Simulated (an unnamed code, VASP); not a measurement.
**Two plane-wave programs on HfPbO3**

```
Hf Pb O
1.0
     4.11885    0.00000    0.00000
     0.00000    4.11885    0.00000
     0.00000    0.00000    4.11885
Hf Pb O
1 1 3
Direct
  0.50000 0.50000 0.50000
  0.00000 0.00000 0.00000
  0.00000 0.50000 0.50000
  0.50000 0.00000 0.50000
  0.50000 0.50000 0.00000
```

Alike in both runs: functional PBEsol; k mesh 8 × 8 × 8; no spin polarisation.

The unnamed code relaxed the structure, and its values are those at the end. VASP's run is a single point on that final structure, the one shown.

|  | VASP | unnamed code |
| --- | --- | --- |
| version | VASP 6.6.1 | unnamed code |
| potentials or method | VASP PAW PBE potentials, release 64 (Hf_pv, Pb_d, O) | scalar-relativistic, plane waves, PAW |
| plane-wave cutoff (eV) | 520 | 420 |
| occupations | gaussian, width 0.01 eV | fixed |
| valence electrons in the cell | 42 | 58 |

The unnamed code gave:

- gap on the k mesh at the Fermi level (eV): 2.37
- least direct gap on the mesh (eV): 2.37
- pressure (GPa): 0.0

Question: Which values does VASP return?

Answer: gap on the k mesh at the Fermi level (eV): 2.39; least direct gap on the mesh (eV): 2.39; pressure (GPa): -1.5.

The two sets of potentials don't hold the same shells in valence.

Caveats: the PAW data sets were made with another functional, which shifts forces and pressure a little (VASP); spin-orbit coupling is left out, which as a rule narrows the gap of such compounds by several tenths of an eV. A k mesh can miss the band edges.
